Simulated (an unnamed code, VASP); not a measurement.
# Cross-check of CuO (Tenorite) between VASP and the unnamed code

One calculation is typed for both programs; each brings its own data sets and cutoff. How far apart do they land?

Program: the unnamed code. Level of theory: plane waves, with VASP 6.6.1 beside it; relaxation of cell and atoms at LDA. Results are calculated unless marked as measured.

### Step 1. Set-up

The structure is monoclinic, space group Cc (No. 9). The conventional cell has a = 4.689 Å, b = 3.427 Å, c = 5.132 Å, α = 90.00°, β = 99.65°, γ = 90.00°. Nearest to Cu lie 4 O at 1.91 to 2.02 Å. Nearest to O lie 4 Cu at 1.91 to 2.02 Å. Farther neighbours and most contacts between anions are not listed.

Structure file:

```
Cu O
1.0
     2.34465   -1.71340    0.00000
     2.34465    1.71340    0.00000
    -0.86055    0.00000    5.05944
Cu O
2 2
Direct
  0.00320 0.49680 0.00000
  0.49680 0.00320 0.50000
  0.57140 0.40560 0.25370
  0.40560 0.57140 0.75370
```

### Step 2. VASP: relaxation of cell and atoms, LDA

The relaxed volume is the usual yardstick between codes: its relative difference is about their pressure difference at one cell divided by the bulk modulus.

Lines of VASP's logs that name or quote its potential files are left out.

Contents of INCAR:

```
SYSTEM = CuO
PREC = Accurate
ENCUT = 560
EDIFF = 1E-06
NELM = 100
ISMEAR = -1
SIGMA = 0.05
LREAL = .FALSE.
ALGO = Normal
GGA = CA
NBANDS = 23
LORBIT = 11
LWAVE = .FALSE.
LCHARG = .FALSE.
KPAR = 2
IBRION = 2
NSW = 60
ISIF = 3
EDIFFG = -0.01
```

Contents of POSCAR:

```
CuO
1.0
    2.3446500000     -1.7134000000      0.0000000000
    2.3446500000      1.7134000000      0.0000000000
   -0.8605543552      0.0000000000      5.0594363927
Cu O
2 2
Direct
    0.0032000000      0.4968000000      0.0000000000
    0.4968000000      0.0032000000      0.5000000000
    0.5714000000      0.4056000000      0.2537000000
    0.4056000000      0.5714000000      0.7537000000
```

Contents of KPOINTS:

```
Automatic mesh
0
Gamma
8 8 5
0 0 0
```

Potentials, in the order of the species: Cu and O (PBE family, release 64).

Command:

```
$ mpirun -np 2 vasp_std
```

Numbers of over 12 decimals in the logs are rounded to 6 here.

Log:

```text
[banner, memory and clock lines left out]
running    2 mpi-ranks, on    1 nodes
 distrk:  each k-point on    1 cores,    2 groups
 distr:  one band on    1 cores,    1 groups

 POSCAR found type information on POSCAR CuO
 POSCAR found :  2 types and       4 ions
|                                                                             |
|               ----> ADVICE to this user running VASP <----                  |
|                                                                             |
|     You enforced a specific xc type in the INCAR file but a different       |
|     [... a line on the potential file left out ...]
|     I HOPE YOU KNOW WHAT YOU ARE DOING!                                     |
|                                                                             |

 LDA part: xc-table for (Slater(with rela. corr.)+CA(PZ))
 , standard interpolation
 POSCAR, INCAR and KPOINTS ok, starting setup
 FFT: planning ... GRIDC
 FFT: planning ... GRID_SOFT
 FFT: planning ... GRID
 WAVECAR not read
 entering main loop
       N       E                     dE             d eps       ncg     rms          rms(c)
DAV:   1     0.302860600800E+03    0.30286E+03   -0.17507E+04  4446   0.248E+03
DAV:   2     0.109218524646E+02   -0.29194E+03   -0.27281E+03  4383   0.428E+02
DAV:   3    -0.279858326599E+02   -0.38908E+02   -0.36828E+02  5674   0.174E+02
DAV:   4    -0.293224628661E+02   -0.13366E+01   -0.13323E+01  5148   0.339E+01
DAV:   5    -0.293435859920E+02   -0.21123E-01   -0.21117E-01  5558   0.380E+00    0.177E+01
DAV:   6    -0.270668094704E+02    0.22768E+01   -0.47165E+01  6183   0.176E+02    0.138E+01
DAV:   7    -0.231175219547E+02    0.39493E+01   -0.11590E+01  5110   0.129E+02    0.264E+00
DAV:   8    -0.232601979848E+02   -0.14268E+00   -0.20562E+00  4579   0.103E+01    0.171E+00
DAV:   9    -0.232083651932E+02    0.51833E-01   -0.79557E-02  6836   0.685E+00    0.475E-01
DAV:  10    -0.232050278061E+02    0.33374E-02   -0.15222E-02  5872   0.158E+00    0.399E-01
DAV:  11    -0.232029885754E+02    0.20392E-02   -0.73659E-03  6469   0.793E-01    0.830E-02
DAV:  12    -0.232030169746E+02   -0.28399E-04   -0.47289E-04  6137   0.297E-01    0.653E-02
DAV:  13    -0.232029660208E+02    0.50954E-04   -0.15220E-04  6899   0.140E-01    0.509E-03
DAV:  14    -0.232029664520E+02   -0.43114E-06   -0.10315E-05  4552   0.335E-02    0.202E-03
DAV:  15    -0.232029664692E+02   -0.17170E-07   -0.58966E-07  2664   0.837E-03
   1 F= -.23202966E+02 E0= -.23194350E+02  d E =-.232030E+02
[... from here on, the cycles between the ionic steps are left out ...]
   2 F= -.23284623E+02 E0= -.23276142E+02  d E =-.816570E-01
   3 F= -.23306746E+02 E0= -.23298216E+02  d E =-.103780E+00
  37 F= -.23416611E+02 E0= -.23407502E+02  d E =-.675098E-04
  38 F= -.23416683E+02 E0= -.23407584E+02  d E =-.139990E-03
  39 F= -.23416737E+02 E0= -.23407645E+02  d E =-.537353E-04
  40 F= -.23416847E+02 E0= -.23407775E+02  d E =-.163264E-03
  41 F= -.23416843E+02 E0= -.23407812E+02  d E =-.160154E-03
  42 F= -.23416879E+02 E0= -.23407830E+02  d E =-.195441E-03
  43 F= -.23416940E+02 E0= -.23407896E+02  d E =-.609908E-04
  44 F= -.23416961E+02 E0= -.23407920E+02  d E =-.821523E-04
  45 F= -.23416974E+02 E0= -.23407941E+02  d E =-.953274E-04
  46 F= -.23416974E+02 E0= -.23407943E+02  d E =-.951369E-04
  47 F= -.23416981E+02 E0= -.23407946E+02  d E =-.724012E-05
 trial-energy change:   -0.000007  1 .order   -0.000008   -0.000010   -0.000007
 step:   1.2627(harm=  1.2627)  dis= 0.00096  next Energy=   -23.416992 (dE=-0.182E-04)
 bond charge predicted
       N       E                     dE             d eps       ncg     rms          rms(c)
DAV:   1    -0.234170028158E+02   -0.20712E-04   -0.12713E-02  4278   0.922E-01    0.589E-02
DAV:   2    -0.234169984651E+02    0.43507E-05   -0.40764E-04  7044   0.321E-01    0.320E-02
DAV:   3    -0.234169864875E+02    0.11978E-04   -0.31003E-05  5969   0.194E-01    0.200E-02
DAV:   4    -0.234169797223E+02    0.67652E-05   -0.10609E-05  5951   0.114E-01    0.283E-03
DAV:   5    -0.234169797405E+02   -0.18178E-07   -0.19601E-06  3067   0.181E-02
  48 F= -.23416980E+02 E0= -.23407939E+02  d E =-.586199E-05
 curvature:  -1.64 expect dE=-0.881E-04 dE for cont linesearch -0.646E-05
 trial: gam= 0.00000 g(F)=  0.142E-04 g(S)=  0.394E-04 ort =-0.172E-04 (trialstep = 0.523E+00)
 search vector abs. value=  0.537E-04
 reached required accuracy - stopping structural energy minimisation
```

Parts of OUTCAR (step 2):

```text
ion  position               nearest neighbor table
   1  0.003  0.497  0.000-   4 1.91   3 1.93   4 1.98   3 2.02
   2  0.497  0.003  0.500-   3 1.91   4 1.93   3 1.98   4 2.02
   3  0.571  0.406  0.254-   2 1.91   1 1.93   2 1.98   1 2.02
   4  0.406  0.571  0.754-   1 1.91   2 1.93   1 1.98   2 2.02

  LATTYP: Found a base centered monoclinic cell.
 ALAT       =     4.6893000000
 B/A-ratio  =     0.7307700510
 C/A-ratio  =     1.0944277397
 COS(beta)  =    -0.1676807457

 Subroutine GETGRP returns: Found  2 space group operations
 (whereof  1 operations were pure point group operations)

The static configuration has the point symmetry C_1 .
 The point group associated with its full space group is C_1h.

 Found     93 irreducible k-points:

   k-points           NKPTS =     93   k-points in BZ     NKDIM =     93   number of bands    NBANDS=     23

   dimension x,y,z NGX =    24 NGY =   24 NGZ =   40
   dimension x,y,z NGXF=    48 NGYF=   48 NGZF=   80

   ENCUT  =  560.0 eV  41.16 Ry    6.42 a.u.   5.60  5.60  9.90*2*pi/ulx,y,z

   NELECT =      34.0000    total number of electrons

 k-points in reciprocal lattice and weights: Automatic mesh
   0.00000000  0.00000000  0.00000000       0.003
   0.12500000  0.00000000 -0.00000000       0.013
   0.25000000  0.00000000 -0.00000000       0.013
   0.37500000  0.00000000 -0.00000000       0.013
   0.50000000  0.00000000 -0.00000000       0.006
   0.12500000  0.12500000 -0.00000000       0.006
   0.25000000  0.12500000  0.00000000       0.013
   0.37500000  0.12500000  0.00000000       0.013
   0.50000000  0.12500000  0.00000000       0.013
[...]
-0.12500000 -0.25000000  0.40000000       0.013
  -0.12500000 -0.12500000  0.40000000       0.006

 average (electrostatic) potential at core
       1 -65.5807       2 -65.5807       3 -70.5144       4 -70.5144

 E-fermi :   5.3715

 k-point     1 :       0.0000    0.0000    0.0000
  band No.  band energies     occupation
    ...
     12       2.7248      2.00000
     13       2.7815      2.00000
     14       2.7908      2.00000
     15       2.8760      2.00000
     16       3.2970      2.00000
     17       6.0125      0.00001
     18       6.1824      0.00000
     19       7.0298      0.00000
     20      11.5440      0.00000
     21      12.9240      0.00000
    ...

 k-point     2 :       0.1250    0.0000   -0.0000
  band No.  band energies     occupation
    ...
     12       2.7475      2.00000
     13       2.7723      2.00000
     14       2.9864      2.00000
     15       3.0290      2.00000
     16       3.3458      2.00000
     17       5.8159      0.00028
     18       6.0890      0.00000
     19       7.5321      0.00000
     20      12.1316      0.00000
     21      12.4332      0.00000
    ...

 k-point     3 :       0.2500    0.0000   -0.0000
  band No.  band energies     occupation
    ...
     12       2.6739      2.00000
     13       2.7449      2.00000
     14       3.2423      2.00000
     15       3.3257      2.00000
     16       3.4142      2.00000
     17       5.5375      0.06989
     18       5.9875      0.00001
     19       8.6024      0.00000
     20      11.1737      0.00000
     21      13.5037      0.00000
    ...

  Total       -0.0318587     -0.0361412     -0.0307195      0.0000000      0.0000000     -0.0016289
  in kB       -1.2393351     -1.4059290     -1.1950171      0.0000000      0.0000000     -0.0633640
  external PRESSURE =      -1.2800937 kB  Pullay stress =       0.0000000 kB

  energy-cutoff  :      560.00
  volume of cell :       41.19
      direct lattice vectors                 reciprocal lattice vectors
     2.079096850 -1.950103199  0.152579253     0.239062974 -0.256396687  0.019432030
     2.079096850  1.950103199  0.152579253     0.239062974  0.256396687  0.019432030
    -0.410402999  0.000000000  5.048991896    -0.014448845  0.000000000  0.196884877

 POSITION                                       TOTAL-FORCE (eV/Angst)
 -----------------------------------------------------------------------------------
      3.09338     -0.97586      0.23654         0.007921      0.001591     -0.002599
      2.88818      0.97586      2.76103         0.007921     -0.001591     -0.002599
      1.95242     -0.00964      1.42233        -0.007921      0.002435      0.002599
      1.74722      0.00964      3.94683        -0.007921     -0.002435      0.002599
 -----------------------------------------------------------------------------------
    total drift:                               -0.001354     -0.000000      0.000979

  FREE ENERGIE OF THE ION-ELECTRON SYSTEM (eV)
  ---------------------------------------------------
  free  energy   TOTEN  =       -23.4169797405 eV

  energy  without entropy=      -23.3988973121  energy(sigma->0) =      -23.40793853

 reached required accuracy - stopping structural energy minimisation

 total charge
# of ion       s       p       d       tot
------------------------------------------
    1        0.427   0.455   9.147  10.030
    2        0.427   0.455   9.147  10.030
    3        1.565   3.389   0.000   4.955
    4        1.565   3.389   0.000   4.955
--------------------------------------------------
tot          3.985   7.690  18.294  29.969

[... 3 further parts left out ...]
```

CONTCAR:

```
CuO
   1.00000000000000
     2.0790968498534026   -1.9501031994662463    0.1525792530502970
     2.0790968498534026    1.9501031994662463    0.1525792530502970
    -0.4104029990407478    0.0000000000000000    5.0489918959350737
  Cu              O
     2     2
Direct
     0.9943148185364908    0.4939026958468287    0.0018751445602852
     0.4939026958468287    0.9943148185364907    0.5018751445602855
     0.4968624832590889    0.4919200023575885    0.2518248554397168
     0.4919200023575885    0.4968624832590890    0.7518248554397166
```

This run has no spin polarisation, although Cu can carry a moment. The k-mesh is coarse for a metal. The PAW data sets were made with PBE, though LDA sets exist; this is a small mismatch. Oxides and halides of Cu are often magnetic insulators, and a metal at this level, without U or exact exchange, may be an artefact. The run keeps the 2 symmetry operations of its start, so it cannot find a distortion of lower symmetry.

(Part 1 of 2 ends here.)

[Lines on the potential files, build, host, timing and source positions are cut from VASP's logs without a mark.]

[Logs are printed without paths, hosts, clocks, repeated set-up lines and the standing remarks that a program may print on its own settings, such as how far it seeks lower states.]

[Hosts, paths, dates, database ids (printed as entryN), source tags and the programs' standing remarks are cut or masked in the printed files.]
